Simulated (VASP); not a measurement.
# ErAs (Fm-3m) in VASP: single point with PBE

Aim: the single point of ErAs with PBE.

All numbers are computed with VASP 6.6.1; they aren't measurements. Logs are shortened: lines on timing, memory, paths and dates and some standing lists are left out, and cuts for length are marked.

**1. The undisturbed crystal**

It takes space group Fm-3m (No. 225, cubic). Conventional cell: a = 5.732 Å, b = 5.732 Å, c = 5.732 Å, α = 90.00°, β = 90.00°, γ = 90.00°. Around Er (site symmetry m-3m) lie 6 As at 2.87 Å. As (site symmetry m-3m) has 6 Er at 2.87 Å as nearest neighbours.

**2. Single point, PBE, collinear spin, typed start (volume scaled by 1.03)**

INCAR

```
SYSTEM = ErAs
PREC = Accurate
ENCUT = 520
EDIFF = 1E-6
ISMEAR = -1
SIGMA = 0.05
LREAL = .False.
LASPH = .True.
NELM = 150
ALGO = Normal
ISIF = 2
LWAVE = .False.
LCHARG = .False.
ISPIN = 2
MAGMOM = 3 0
LORBIT = 11
LMAXMIX = 6
GGA = PE
NBANDS = 24
```

KPOINTS

```
Automatic mesh
0
Gamma
  10 10 10
  0 0 0
```

POSCAR

```
ErAs
1.0
    0.0000000000      2.8943780832      2.8943780832
    2.8943780832      0.0000000000      2.8943780832
    2.8943780832      2.8943780832      0.0000000000
Er As
1 1
Direct
    0.0000000000      0.0000000000      0.0000000000
    0.5000000000      0.5000000000      0.5000000000
```

Potentials or basis: VASP PAW PBE potentials, release 64 (Er, As).

Command:

```
$ cat potpaw_PBE.64/Er/POTCAR potpaw_PBE.64/As/POTCAR > POTCAR
$ mpirun -np 1 vasp_std > vasp.out
```

OUTCAR:

```text
SYSTEM = ErAs
   PREC = Accurate
   ENCUT = 520
   EDIFF = 1E-6
   ISMEAR = -1
   LREAL = .False.
   LASPH = .True.
   NELM = 150
   ISIF = 2
   ISPIN = 2
   LORBIT = 11
   GGA = PE

 ion  position               nearest neighbor table
   1  0.000  0.000  0.000-   2 2.89   2 2.89   2 2.89   2 2.89   2 2.89   2 2.89
   2  0.500  0.500  0.500-   1 2.89   1 2.89   1 2.89   1 2.89   1 2.89   1 2.89

  LATTYP: Found a face centered cubic cell.
 ALAT       =     5.7887561664

  Lattice vectors:

 A1 = (   0.0000000000,   2.8943780832,   2.8943780832)
 A2 = (   2.8943780832,   0.0000000000,   2.8943780832)
 A3 = (   2.8943780832,   2.8943780832,   0.0000000000)

Analysis of symmetry for initial positions (statically):
=====================================================================
 Subroutine PRICEL returns:
 Original cell was already a primitive cell.

 Routine SETGRP: Setting up the symmetry group for a
 face centered cubic supercell.

 Subroutine GETGRP returns: Found 48 space group operations
 (whereof 48 operations were pure point group operations)
 out of a pool of 48 trial point group operations.

The static configuration has the point symmetry O_h .

Analysis of symmetry for dynamics (positions and initial velocities):
=====================================================================
 Subroutine PRICEL returns:
 Original cell was already a primitive cell.

 Routine SETGRP: Setting up the symmetry group for a
 face centered cubic supercell.

 Subroutine GETGRP returns: Found 48 space group operations
 (whereof 48 operations were pure point group operations)
 out of a pool of 48 trial point group operations.

The dynamic configuration has the point symmetry O_h .

Analysis of structural, dynamic, and magnetic symmetry:
=====================================================================
 Subroutine PRICEL returns:
 Original cell was already a primitive cell.

 Routine SETGRP: Setting up the symmetry group for a
 face centered cubic supercell.

 Subroutine GETGRP returns: Found 48 space group operations
 (whereof 48 operations were pure point group operations)
 out of a pool of 48 trial point group operations.

The overall configuration has the point symmetry O_h .

 Subroutine INISYM returns: Found 48 space group operations
 (whereof 48 operations are pure point group operations),
 and found     1 'primitive' translations

----------------------------------------------------------------------------------------

                                     Primitive cell

  volume of cell :      48.4949

  direct lattice vectors                    reciprocal lattice vectors
     0.000000000  2.894378083  2.894378083    -0.172748682  0.172748682  0.172748682
     2.894378083  0.000000000  2.894378083     0.172748682 -0.172748682  0.172748682
     2.894378083  2.894378083  0.000000000     0.172748682  0.172748682 -0.172748682

  length of vectors
     4.093268740  4.093268740  4.093268740     0.299209495  0.299209495  0.299209495

  position of ions in fractional coordinates (direct lattice)
     0.000000000  0.000000000  0.000000000
     0.500000000  0.500000000  0.500000000

  ion indices of the primitive-cell ions
   primitive index   ion index
                 1           1
                 2           2

----------------------------------------------------------------------------------------

 KPOINTS: Automatic mesh

Automatic generation of k-mesh.
 Grid dimensions read from file:
 generate k-points for:   10   10   10

 Generating k-lattice:

  Cartesian coordinates                     Fractional coordinates (reciprocal lattice)
    -0.017274868  0.017274868  0.017274868     0.100000000  0.000000000  0.000000000
     0.017274868 -0.017274868  0.017274868     0.000000000  0.100000000  0.000000000
     0.017274868  0.017274868 -0.017274868     0.000000000  0.000000000  0.100000000

  Length of vectors
     0.029920949  0.029920949  0.029920949

  Shift w.r.t. Gamma in fractional coordinates (k-lattice)
     0.000000000  0.000000000  0.000000000

 Subroutine IBZKPT returns following result:
 ===========================================

 Found     47 irreducible k-points:

 Following reciprocal coordinates:
            Coordinates               Weight
  0.000000  0.000000  0.000000      1.000000
  0.100000  0.000000  0.000000      8.000000
  0.200000  0.000000  0.000000      8.000000
  0.300000  0.000000  0.000000      8.000000
  0.400000  0.000000  0.000000      8.000000
  0.500000  0.000000  0.000000      4.000000
[... 16 lines left out ...]
  0.300000  0.300000  0.000000      6.000000
  0.400000  0.300000  0.000000     24.000000
 [... further k-points ...]
   k-points           NKPTS =     47   k-points in BZ     NKDIM =     47   number of bands    NBANDS=     24
   number of dos      NEDOS =    301   number of ions     NIONS =      2
   total plane-waves  NPLWV =  27000
   dimension x,y,z NGX =    30 NGY =   30 NGZ =   30
   dimension x,y,z NGXF=    60 NGYF=   60 NGZF=   60
   ions per type =               1   1
   NGX,Y,Z   is equivalent  to a cutoff of  12.18, 12.18, 12.18 a.u.
   NGXF,Y,Z  is equivalent  to a cutoff of  24.37, 24.37, 24.37 a.u.
 SYSTEM =  ErAs
   PREC   = accura    normal or accurate (medium, high low for compatibility)
   ISTART =      0    job   : 0-new  1-cont  2-samecut
   ICHARG =      2    charge: 1-file 2-atom 10-const
   ISPIN  =      2    spin polarized calculation?
   LNONCOLLINEAR =      F non collinear calculations
   LSORBIT =      F    spin-orbit coupling
   LASPH  =      T    aspherical Exc in radial PAW
   ENCUT  =  520.0 eV  38.22 Ry    6.18 a.u.   7.61  7.61  7.61*2*pi/ulx,y,z
   NELM   =    150;   NELMIN=  2; NELMDL= -5     # of ELM steps
   EDIFF  = 0.1E-05   stopping-criterion for ELM
   LREAL  =      F    real-space projection
   EDIFFG = 0.1E-04   stopping-criterion for IOM
   NSW    =      0    number of steps for IOM
   IBRION =     -1    ionic relax: 0-MD 1-quasi-New 2-CG
   NFREE  =      0    steps in history (QN), initial steepest desc. (CG)
   ISIF   =      2    stress and relaxation
   ISYM   =      2    0-nonsym 1-usesym 2-fastsym
   POTIM  = 0.5000    time-step for ionic-motion
   TEBEG  =    0.0;   TEEND  =   0.0 temperature during run
   PSTRESS=    0.0 pullay stress
   NELECT =      27.0000    total number of electrons
   NUPDOWN=      -1.0000    fix difference up-down
   EMIN   =  10.00;   EMAX   =-10.00  energy-range for DOS
   EFERMI =   0.00;   METHOD = LEGACY
   ISMEAR =    -1;   SIGMA  =   0.05  broadening in eV -4-tet -1-fermi 0-gaus
   EFERMI_NEDOS =   21; number of points for ismear=-14 and -15
   IALGO  =     38    algorithm
   IMIX   =      4    mixing-type and parameters
     AMIX     =   0.40;   BMIX     =  1.00
     AMIX_MAG =   1.60;   BMIX_MAG =  1.00
  volume/ion in A,a.u.               =      24.25       163.63
  Fermi-wavevector in a.u.,A,eV,Ry     =   1.346783  2.545050 24.678565  1.813823
  Thomas-Fermi vector in A             =   2.474587
   LORBIT       =     11    0 simple, 1 ext, 2 COOP (PROOUT), +10 PAW based schemes
   GGA     = PE    functional components
   LHFCALC =     F    Hartree Fock is set to
   AEXX    =    0.0000 exact exchange contribution
   IVDW    =     0    specifies the selected vdW correction
   LEPSILON=     F    determine dielectric tensor
   LRPA    =     F    only Hartree local field effects (RPA)
 spin polarized calculation
  energy-cutoff  :      520.00
  volume of cell :       48.49
 maximum number of plane-waves:      1326
   NGX = 15   NGY = 15   NGZ = 15

 number of electron      26.9999999 magnetization       2.7600366

 Free energy of the ion-electron system (eV)
  ---------------------------------------------------
  ext. energy  EPLUGINS =         0.00000000
  ---------------------------------------------------
  free energy    TOTEN  =       -12.40022493 eV

  energy without entropy =      -12.32024371  energy(sigma->0) =      -12.36023432

 E-fermi :   2.9824     XC(G=0): -10.3763

 val. band max:        2.9798643607   @ k =  -0.2000   0.3000   0.1000
 cond. band min:       2.9829825934   @ k =  -0.3000   0.1000   0.0000
 fundamental gap:      0.0031182327
 Fermi energy:         2.9823677911

 spin component 1

 k-point     1 :       0.0000    0.0000    0.0000
  band No.  band energies     occupation
      1     -46.1583      1.00000
      2     -20.0720      1.00000
      3     -20.0720      1.00000
      4     -20.0720      1.00000
      5      -7.6998      1.00000
      6      -0.0689      1.00000
[... 16 lines left out ...]
     23      18.1136      0.00000
     24      18.1138      0.00000
[... 598 lines left out ...]
      2     -20.1979      1.00000
      3     -20.1225      1.00000
      4     -20.1175      1.00000
      5      -6.6606      1.00000
      6      -0.0367      1.00000
[... 16 lines left out ...]
     23      14.2493      0.00000
     24      15.0409      0.00000

 [... further k-points ...]

 spin component 2

 k-point     1 :       0.0000    0.0000    0.0000
  band No.  band energies     occupation
      1     -44.9875      1.00000
      2     -19.2453      1.00000
      3     -19.2453      1.00000
      4     -19.2453      1.00000
      5      -7.6295      1.00000
      6       2.2445      1.00000
[... 16 lines left out ...]
     23      18.4411      0.00000
     24      18.4412      0.00000
[... 598 lines left out ...]
      2     -19.3868      1.00000
      3     -19.3016      1.00000
      4     -19.2959      1.00000
      5      -6.5953      1.00000
      6       0.4157      1.00000
[... 16 lines left out ...]
     23      14.3947      0.00000
     24      15.2470      0.00000

 [... further k-points ...]

------------------------ aborting loop because EDIFF is reached ----------------------------------------

  FORCE on cell =-STRESS in cart. coord.  units (eV):
  Direction    XX          YY          ZZ          XY          YZ          ZX
  --------------------------------------------------------------------------------------
  -------------------------------------------------------------------------------------
  Total        0.4413601      0.4413601      0.4413601     -0.0000000      0.0000000      0.0000000
  in kB       14.5816890     14.5816890     14.5816890     -0.0000000      0.0000000      0.0000000
  external PRESSURE =      14.5816890 kB  Pullay stress =       0.0000000 kB

 VOLUME and BASIS-vectors are now :
 -----------------------------------------------------------------------------
  energy-cutoff  :      520.00
  volume of cell :       48.49
      direct lattice vectors                 reciprocal lattice vectors
     0.000000000  2.894378083  2.894378083    -0.172748682  0.172748682  0.172748682
     2.894378083  0.000000000  2.894378083     0.172748682 -0.172748682  0.172748682
     2.894378083  2.894378083  0.000000000     0.172748682  0.172748682 -0.172748682

 POSITION                                       TOTAL-FORCE (eV/Angst)
 -----------------------------------------------------------------------------------
      0.00000      0.00000      0.00000        -0.000000     -0.000000     -0.000000
      2.89438      2.89438      2.89438         0.000000      0.000000      0.000000
 -----------------------------------------------------------------------------------
    total drift:                               -0.000000      0.000000      0.000000

  FREE ENERGIE OF THE ION-ELECTRON SYSTEM (eV)
  ---------------------------------------------------
  free  energy   TOTEN  =       -12.4002249258 eV

  energy  without entropy=      -12.3202437100  energy(sigma->0) =      -12.36023432

 total charge

# of ion       s       p       d       f       tot
--------------------------------------------------
    1        2.072   5.795   0.459  11.230  19.556
    2        1.212   1.639   0.013   0.000   2.865
--------------------------------------------------
tot          3.284   7.435   0.472  11.230  22.420

 magnetization (x)

# of ion       s       p       d       f       tot
--------------------------------------------------
    1        0.001  -0.018   0.039   2.613   2.635
    2       -0.000   0.024   0.001   0.000   0.025
--------------------------------------------------
tot          0.001   0.006   0.040   2.613   2.660
```

It took 3.9 min on 1 thread of Intel Xeon Platinum 8488C (Sapphire Rapids), shared host; peak memory 0.27 GiB.

What came out:

```
Free energy                                           : -12.4002 eV
Pressure                                              : 1.5 GPa
Band gap on the k mesh                                : none (metal or under the smearing width)
Net moment                                            : 2.76 μB per cell
Site moments                                          : Er +2.63; As +0.03 μB
Valence electrons inside the program's atomic spheres : Er 19.56; As 2.87
```

Caveat: the magnetic or orbital state may not be the lowest; spin-orbit coupling is left out, which moves the levels of the heavy elements; without U or exact exchange the f levels are misplaced, which can shift volumes.
